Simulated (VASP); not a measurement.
## Cs2PdCl4: molecular dynamics

Aim: follow Cs2PdCl4 in time and read averages from the run. The start is a cell from a database of measured crystal structures.

Program: VASP 6.6.1. Level of theory: PBEsol; plane waves and PAW (Cs_sv, Pd, Cl). Results are calculated unless marked as measured.

### Step 1. The starting structure

It takes space group P4/mmm (No. 123, tetragonal). Conventional cell: a = 7.416 Å, b = 7.416 Å, c = 4.679 Å, α = 90.00°, β = 90.00°, γ = 90.00°. Nearest to Cs lie 8 Cl at 3.53 Å. Nearest to Pd lie 4 Cl at 2.32 Å. Cl has 1 Pd at 2.32 Å and 4 Cs at 3.53 Å nearest. Farther neighbours and most contacts between anions are not listed.

### Step 2. Relax the host

First cell and atoms are relaxed at a raised cutoff, so that later runs start from this functional's own cell.

Contents of INCAR:

```
SYSTEM = Cs2PdCl4
PREC = Accurate
ENCUT = 350
EDIFF = 1E-06
NELM = 120
ISMEAR = 0
SIGMA = 0.1
LREAL = .FALSE.
ALGO = Normal
GGA = PS
NBANDS = 35
LORBIT = 11
LWAVE = .FALSE.
LCHARG = .FALSE.
KPAR = 4
IBRION = 2
NSW = 40
ISIF = 3
EDIFFG = -0.02
POTIM = 0.4
```

Contents of POSCAR:

```
Cs2PdCl4
1.0
    7.4158000000      0.0000000000      0.0000000000
    0.0000000000      7.4158000000      0.0000000000
    0.0000000000      0.0000000000      4.6792000000
Cs Pd Cl
2 1 4
Direct
    0.5000000000      0.0000000000      0.5000000000
    0.0000000000      0.5000000000      0.5000000000
    0.0000000000      0.0000000000      0.0000000000
    0.2210000000      0.7790000000      0.0000000000
    0.7790000000      0.7790000000      0.0000000000
    0.7790000000      0.2210000000      0.0000000000
    0.2210000000      0.2210000000      0.0000000000
```

Contents of KPOINTS:

```
Automatic mesh
0
Gamma
3 3 4
0 0 0
```

Potentials, in the order of the species: Cs_sv, Pd and Cl (PBE family, release 64).

Command:

```
$ mpirun -np 4 vasp_std
```

Then come: molecular dynamics.

Before running: what should come out for the stage 1?

Over the second half of the last stage the temperature averages 2120 K, against a target of 2000 K at its end. The stage lasts 498 fs, and over its second half the mean square displacements average 3.5 Å² for Cs, 0.66 Å² for Pd and 1.3 Å² for Cl. The run is short and the cell small, so averages carry sampling noise and a crystal can overheat past its melting point. Pair distances beyond half the cell's width count periodic images.

```
stage 1 (csvr, 2000 to 2000 K) : mean temperature over the second half 2120 K
```

Run times and hardware (VASP, PBEsol, Cs2PdCl4), all on 4 MPI ranks of AMD EPYC 7R43 (Zen 3), shared host:

| run | atoms | k-mesh | cutoff | wall time |
| --- | --- | --- | --- | --- |
| cell relaxation | 7 | 3×3×4 | 350 eV | 69 s |
| dynamics of 250 steps | 28 | 1×1×1 | 230 eV | 9.2 min |

[Lines on the potential files, build, host, timing and source positions are cut from VASP's logs without a mark.]

[Logs are printed without paths, hosts, clocks, repeated set-up lines and the standing remarks that a program may print on its own settings, such as how far it seeks lower states.]

[Hosts, paths, dates, database ids (printed as entryN), source tags and the programs' standing remarks are cut or masked in the printed files.]

[Runs that stopped without an error message from VASP are left out.]
